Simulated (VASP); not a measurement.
# BaZnGe in VASP: single point with PBE

Aim: the single point of BaZnGe with PBE.

Program: VASP 6.6.1. These are calculated values, not measurements. Logs are shortened: lines on timing, memory, paths and dates and some standing lists are left out, and cuts for length are marked.

**1. The cell of the first run**

The cell holds a slab with vacuum, 6 atoms: a = 4.474 Å, b = 4.474 Å, c = 20.010 Å, α = 90.00°, β = 90.00°, γ = 90.00°.

**2. Single point, PBE**

Input file INCAR:

```
  ALGO = Normal
  EDIFF = 1E-6
  ENCUT = 520
  GGA = PE
  ISIF = 2
  ISMEAR = -1
  LASPH = True
  LCHARG = True
  LELF = True
  LREAL = False
  LVHAR = True
  LWAVE = False
  NBANDS = 45
  NELM = 80
  PREC = Accurate
  SIGMA = 0.05
```

Input file KPOINTS:

```
k-points
0
Gamma
  6 6 1
```

Input file POSCAR:

```
BaZnGe
1.0
    4.4739938535      0.0000000000      0.0000000000
    0.0000000000      4.4739938535      0.0000000000
    0.0000000000      0.0000000000     20.0100000000
Ba Ge Zn
2 2 2
Direct
    0.0000000000      0.0000000000      0.3747537198
    0.5000000000      0.5000000000      0.6252462802
    0.5000000000      0.5000000000      0.4258797517
    0.0000000000      0.0000000000      0.5741202483
    0.5000000000      0.0000000000      0.5000000000
    0.0000000000      0.5000000000      0.5000000000
```

Potentials or basis: VASP PAW PBE potentials, release 64 (Ba_sv, Ge_d, Zn).

Command:

```
$ cat potpaw_PBE.64/Ba_sv/POTCAR potpaw_PBE.64/Ge_d/POTCAR potpaw_PBE.64/Zn/POTCAR > POTCAR
$ mpirun -np 1 vasp_std > vasp.out
```

OUTCAR:

```text
EDIFF = 1E-6
   ENCUT = 520
   GGA = PE
   ISIF = 2
   ISMEAR = -1
   LASPH = True
   LREAL = False
   NELM = 80
   PREC = Accurate

 ion  position               nearest neighbor table
   1  0.000  0.000  0.375-   3 3.32   3 3.32   3 3.32   3 3.32   6 3.36   6 3.36   5 3.36   5 3.36

   2  0.500  0.500  0.625-   4 3.32   4 3.32   4 3.32   4 3.32   5 3.36   6 3.36   6 3.36   5 3.36

   3  0.500  0.500  0.426-   5 2.68   6 2.68   5 2.68   6 2.68   1 3.32   1 3.32   1 3.32   1 3.32

   4  0.000  0.000  0.574-   5 2.68   6 2.68   6 2.68   5 2.68   2 3.32   2 3.32   2 3.32   2 3.32

   5  0.500  0.000  0.500-   3 2.68   4 2.68   3 2.68   4 2.68   2 3.36   1 3.36   1 3.36   2 3.36

   6  0.000  0.500  0.500-   3 2.68   4 2.68   4 2.68   3 2.68   1 3.36   1 3.36   2 3.36   2 3.36

  LATTYP: Found a simple tetragonal cell.
 ALAT       =     4.4739938535
 C/A-ratio  =     4.4725139674

  Lattice vectors:

 A1 = (   4.4739938535,   0.0000000000,   0.0000000000)
 A2 = (   0.0000000000,   4.4739938535,   0.0000000000)
 A3 = (   0.0000000000,   0.0000000000,  20.0100000000)

Analysis of symmetry for initial positions (statically):
=====================================================================
 Subroutine PRICEL returns:
 Original cell was already a primitive cell.

 Routine SETGRP: Setting up the symmetry group for a
 simple tetragonal supercell.

 Subroutine GETGRP returns: Found 16 space group operations
 (whereof  8 operations were pure point group operations)
 out of a pool of 16 trial point group operations.

The static configuration has the point symmetry C_4v.
 The point group associated with its full space group is D_4h.

Analysis of symmetry for dynamics (positions and initial velocities):
=====================================================================
 Subroutine PRICEL returns:
 Original cell was already a primitive cell.

 Routine SETGRP: Setting up the symmetry group for a
 simple tetragonal supercell.

 Subroutine GETGRP returns: Found 16 space group operations
 (whereof  8 operations were pure point group operations)
 out of a pool of 16 trial point group operations.

The dynamic configuration has the point symmetry C_4v.
 The point group associated with its full space group is D_4h.

 Subroutine INISYM returns: Found 16 space group operations
 (whereof  8 operations are pure point group operations),
 and found     1 'primitive' translations

----------------------------------------------------------------------------------------

                                     Primitive cell

  volume of cell :     400.5326

  direct lattice vectors                    reciprocal lattice vectors
     4.473993853  0.000000000  0.000000000     0.223513941  0.000000000  0.000000000
     0.000000000  4.473993853  0.000000000     0.000000000  0.223513941  0.000000000
     0.000000000  0.000000000 20.010000000     0.000000000  0.000000000  0.049975012

  length of vectors
     4.473993853  4.473993853 20.010000000     0.223513941  0.223513941  0.049975012

  position of ions in fractional coordinates (direct lattice)
     0.000000000  0.000000000  0.374753720
     0.500000000  0.500000000  0.625246280
     0.500000000  0.500000000  0.425879752
     0.000000000  0.000000000  0.574120248
     0.500000000  0.000000000  0.500000000
     0.000000000  0.500000000  0.500000000

  ion indices of the primitive-cell ions
   primitive index   ion index
                 1           1
                 2           2
                 3           3
                 4           4
                 5           5
                 6           6

----------------------------------------------------------------------------------------

 KPOINTS: k-points

Automatic generation of k-mesh.
 Grid dimensions read from file:
 generate k-points for:    6    6    1

 Generating k-lattice:

  Cartesian coordinates                     Fractional coordinates (reciprocal lattice)
     0.037252324  0.000000000  0.000000000     0.166666667  0.000000000  0.000000000
     0.000000000  0.037252324  0.000000000     0.000000000  0.166666667  0.000000000
     0.000000000  0.000000000  0.049975012     0.000000000  0.000000000  1.000000000

  Length of vectors
     0.037252324  0.037252324  0.049975012

  Shift w.r.t. Gamma in fractional coordinates (k-lattice)
     0.000000000  0.000000000  0.000000000

 Subroutine IBZKPT returns following result:
 ===========================================

 Found     10 irreducible k-points:

 Following reciprocal coordinates:
            Coordinates               Weight
  0.000000  0.000000  0.000000      1.000000
  0.166667  0.000000  0.000000      4.000000
  0.333333  0.000000  0.000000      4.000000
  0.500000  0.000000  0.000000      2.000000
  0.166667  0.166667  0.000000      4.000000
  0.333333  0.166667  0.000000      8.000000
  0.500000  0.166667  0.000000      4.000000
  0.333333  0.333333  0.000000      4.000000
  0.500000  0.333333  0.000000      4.000000
  0.500000  0.500000  0.000000      1.000000
   k-points           NKPTS =     10   k-points in BZ     NKDIM =     10   number of bands    NBANDS=     45
   number of dos      NEDOS =    301   number of ions     NIONS =      6
   total plane-waves  NPLWV = 194400
   dimension x,y,z NGX =    36 NGY =   36 NGZ =  150
   dimension x,y,z NGXF=    72 NGYF=   72 NGZF=  300
   ions per type =               2   2   2
   NGX,Y,Z   is equivalent  to a cutoff of  13.38, 13.38, 12.46 a.u.
   NGXF,Y,Z  is equivalent  to a cutoff of  26.75, 26.75, 24.92 a.u.
 SYSTEM =  unknown system
   PREC   = accura    normal or accurate (medium, high low for compatibility)
   ISTART =      0    job   : 0-new  1-cont  2-samecut
   ICHARG =      2    charge: 1-file 2-atom 10-const
   ISPIN  =      1    spin polarized calculation?
   LNONCOLLINEAR =      F non collinear calculations
   LSORBIT =      F    spin-orbit coupling
   LASPH  =      T    aspherical Exc in radial PAW
   ENCUT  =  520.0 eV  38.22 Ry    6.18 a.u.   8.32  8.32 37.21*2*pi/ulx,y,z
   NELM   =     80;   NELMIN=  2; NELMDL= -5     # of ELM steps
   EDIFF  = 0.1E-05   stopping-criterion for ELM
   LREAL  =      F    real-space projection
   EDIFFG = 0.1E-04   stopping-criterion for IOM
   NSW    =      0    number of steps for IOM
   IBRION =     -1    ionic relax: 0-MD 1-quasi-New 2-CG
   NFREE  =      0    steps in history (QN), initial steepest desc. (CG)
   ISIF   =      2    stress and relaxation
   ISYM   =      2    0-nonsym 1-usesym 2-fastsym
   POTIM  = 0.5000    time-step for ionic-motion
   TEBEG  =    0.0;   TEEND  =   0.0 temperature during run
   PSTRESS=    0.0 pullay stress
   NELECT =      72.0000    total number of electrons
   NUPDOWN=      -1.0000    fix difference up-down
   EMIN   =  10.00;   EMAX   =-10.00  energy-range for DOS
   EFERMI =   0.00;   METHOD = LEGACY
   ISMEAR =    -1;   SIGMA  =   0.05  broadening in eV -4-tet -1-fermi 0-gaus
   EFERMI_NEDOS =   21; number of points for ismear=-14 and -15
   IALGO  =     38    algorithm
   IMIX   =      4    mixing-type and parameters
     AMIX     =   0.40;   BMIX     =  1.00
     AMIX_MAG =   1.60;   BMIX_MAG =  1.00
  volume/ion in A,a.u.               =      66.76       450.49
  Fermi-wavevector in a.u.,A,eV,Ry     =   0.923931  1.745977 11.614602  0.853649
  Thomas-Fermi vector in A             =   2.049622
   LORBIT       =      0    0 simple, 1 ext, 2 COOP (PROOUT), +10 PAW based schemes
   GGA     = PE    functional components
   LHFCALC =     F    Hartree Fock is set to
   AEXX    =    0.0000 exact exchange contribution
   IVDW    =     0    specifies the selected vdW correction
   LEPSILON=     F    determine dielectric tensor
   LRPA    =     F    only Hartree local field effects (RPA)
 non-spin polarized calculation
  energy-cutoff  :      520.00
  volume of cell :      400.53
 maximum number of plane-waves:     10839
 NGX is ok and might be reduce to    36
   NGX = 17   NGY = 17   NGZ = 75

 number of electron      72.0000029 magnetization

 Free energy of the ion-electron system (eV)
  ---------------------------------------------------
  ext. energy  EPLUGINS =         0.00000000
  ---------------------------------------------------
  free energy    TOTEN  =       -17.32332511 eV

  energy without entropy =      -17.30454733  energy(sigma->0) =      -17.31393622

 E-fermi :   0.4332     XC(G=0):  -4.7233

 val. band max:        0.3036104711   @ k =   0.0000   0.0000   0.0000
 cond. band min:       0.4401624955   @ k =   0.1667   0.0000   0.0000
 fundamental gap:      0.1365520244
 Fermi energy:         0.4332336917

 k-point     1 :       0.0000    0.0000    0.0000
  band No.  band energies     occupation
      1     -28.1393      2.00000
      2     -28.1381      2.00000
      3     -23.7417      2.00000
      4     -23.7417      2.00000
      5     -23.7399      2.00000
      6     -23.7399      2.00000
[... 37 lines left out ...]
     44       3.0914      0.00000
     45       3.3415      0.00000

 k-point     2 :       0.1667    0.0000    0.0000
  band No.  band energies     occupation
      1     -28.1353      2.00000
      2     -28.1343      2.00000
      3     -23.7417      2.00000
      4     -23.7416      2.00000
      5     -23.7401      2.00000
      6     -23.7401      2.00000
[... 37 lines left out ...]
     44       2.7575      0.00000
     45       2.8587      0.00000

 k-point     3 :       0.3333    0.0000    0.0000
  band No.  band energies     occupation
      1     -28.1271      2.00000
      2     -28.1265      2.00000
      3     -23.7415      2.00000
      4     -23.7413      2.00000
      5     -23.7405      2.00000
      6     -23.7404      2.00000
[... 37 lines left out ...]
     44       2.5115      0.00000
     45       2.8857      0.00000

 k-point     4 :       0.5000    0.0000    0.0000
  band No.  band energies     occupation
      1     -28.1229      2.00000
      2     -28.1229      2.00000
      3     -23.7410      2.00000
      4     -23.7410      2.00000
      5     -23.7408      2.00000
      6     -23.7408      2.00000
[... 37 lines left out ...]
     44       2.5691      0.00000
     45       3.0201      0.00000

 k-point     5 :       0.1667    0.1667    0.0000
  band No.  band energies     occupation
      1     -28.1314      2.00000
      2     -28.1305      2.00000
      3     -23.7421      2.00000
      4     -23.7412      2.00000
      5     -23.7405      2.00000
      6     -23.7400      2.00000
[... 37 lines left out ...]
     44       2.7259      0.00000
     45       3.0266      0.00000

 k-point     6 :       0.3333    0.1667    0.0000
  band No.  band energies     occupation
      1     -28.1235      2.00000
      2     -28.1230      2.00000
      3     -23.7421      2.00000
      4     -23.7411      2.00000
      5     -23.7408      2.00000
      6     -23.7402      2.00000
[... 37 lines left out ...]
     44       2.8246      0.00000
     45       3.3437      0.00000

 k-point     7 :       0.5000    0.1667    0.0000
  band No.  band energies     occupation
      1     -28.1194      2.00000
      2     -28.1194      2.00000
      3     -23.7418      2.00000
      4     -23.7418      2.00000
      5     -23.7405      2.00000
      6     -23.7405      2.00000
[... 37 lines left out ...]
     44       2.8322      0.00000
     45       3.6562      0.00000

 k-point     8 :       0.3333    0.3333    0.0000
  band No.  band energies     occupation
      1     -28.1161      2.00000
      2     -28.1158      2.00000
      3     -23.7427      2.00000
      4     -23.7420      2.00000
      5     -23.7405      2.00000
      6     -23.7401      2.00000
[... 37 lines left out ...]
     44       3.4905      0.00000
     45       3.7692      0.00000

 k-point     9 :       0.5000    0.3333    0.0000
  band No.  band energies     occupation
      1     -28.1123      2.00000
      2     -28.1123      2.00000
      3     -23.7426      2.00000
      4     -23.7426      2.00000
      5     -23.7403      2.00000
      6     -23.7403      2.00000
[... 37 lines left out ...]
     44       3.4897      0.00000
     45       4.1820      0.00000

 k-point    10 :       0.5000    0.5000    0.0000
  band No.  band energies     occupation
      1     -28.1088      2.00000
      2     -28.1088      2.00000
      3     -23.7430      2.00000
      4     -23.7430      2.00000
      5     -23.7402      2.00000
      6     -23.7402      2.00000
[... 37 lines left out ...]
     44       3.8926      0.00000
     45       4.2147      0.00000

------------------------ aborting loop because EDIFF is reached ----------------------------------------

  FORCE on cell =-STRESS in cart. coord.  units (eV):
  Direction    XX          YY          ZZ          XY          YZ          ZX
  --------------------------------------------------------------------------------------
  -------------------------------------------------------------------------------------
  Total        0.4469591      0.4469591      0.4055353      0.0000000      0.0000000      0.0000000
  in kB        1.7878888      1.7878888      1.6221888      0.0000000      0.0000000      0.0000000
  external PRESSURE =       1.7326555 kB  Pullay stress =       0.0000000 kB

 VOLUME and BASIS-vectors are now :
 -----------------------------------------------------------------------------
  energy-cutoff  :      520.00
  volume of cell :      400.53
      direct lattice vectors                 reciprocal lattice vectors
     4.473993853  0.000000000  0.000000000     0.223513941  0.000000000  0.000000000
     0.000000000  4.473993853  0.000000000     0.000000000  0.223513941  0.000000000
     0.000000000  0.000000000 20.010000000     0.000000000  0.000000000  0.049975012

 POSITION                                       TOTAL-FORCE (eV/Angst)
 -----------------------------------------------------------------------------------
      0.00000      0.00000      7.49882         0.000000      0.000000     -0.093395
      2.23700      2.23700     12.51118         0.000000      0.000000      0.093395
      2.23700      2.23700      8.52185        -0.000000      0.000000      0.010833
      0.00000      0.00000     11.48815         0.000000      0.000000     -0.010833
      2.23700      0.00000     10.00500         0.000000      0.000000     -0.000000
      0.00000      2.23700     10.00500         0.000000     -0.000000     -0.000000
 -----------------------------------------------------------------------------------
    total drift:                                0.000000      0.000000      0.000000

  FREE ENERGIE OF THE ION-ELECTRON SYSTEM (eV)
  ---------------------------------------------------
  free  energy   TOTEN  =       -17.3233251103 eV

  energy  without entropy=      -17.3045473325  energy(sigma->0) =      -17.31393622
```

It took 4.3 min on 1 thread of Intel Xeon Platinum 8259CL at 2.50GHz (Skylake/Cascade Lake), shared host; peak memory 0.57 GiB.

Results:

```
Free energy            : -17.3233 eV
Largest force          : 0.093 eV/Å
Band gap on the k mesh : zero (bands 36 and 37 overlap by 0.14 eV)
```

Forces on the atoms (eV/Å):
```
Ba   0.000  0.000 -0.093
Ba   0.000  0.000  0.093
Ge   0.000  0.000  0.011
Ge   0.000  0.000 -0.011
Zn   0.000  0.000  0.000
Zn   0.000  0.000  0.000
```

Caveat: there is no dipole correction, which matters where the two faces differ; spin-orbit coupling is left out, which moves the levels of the heavy elements.

The gap in the log of VASP goes by the Fermi energy; the results here count the filled bands.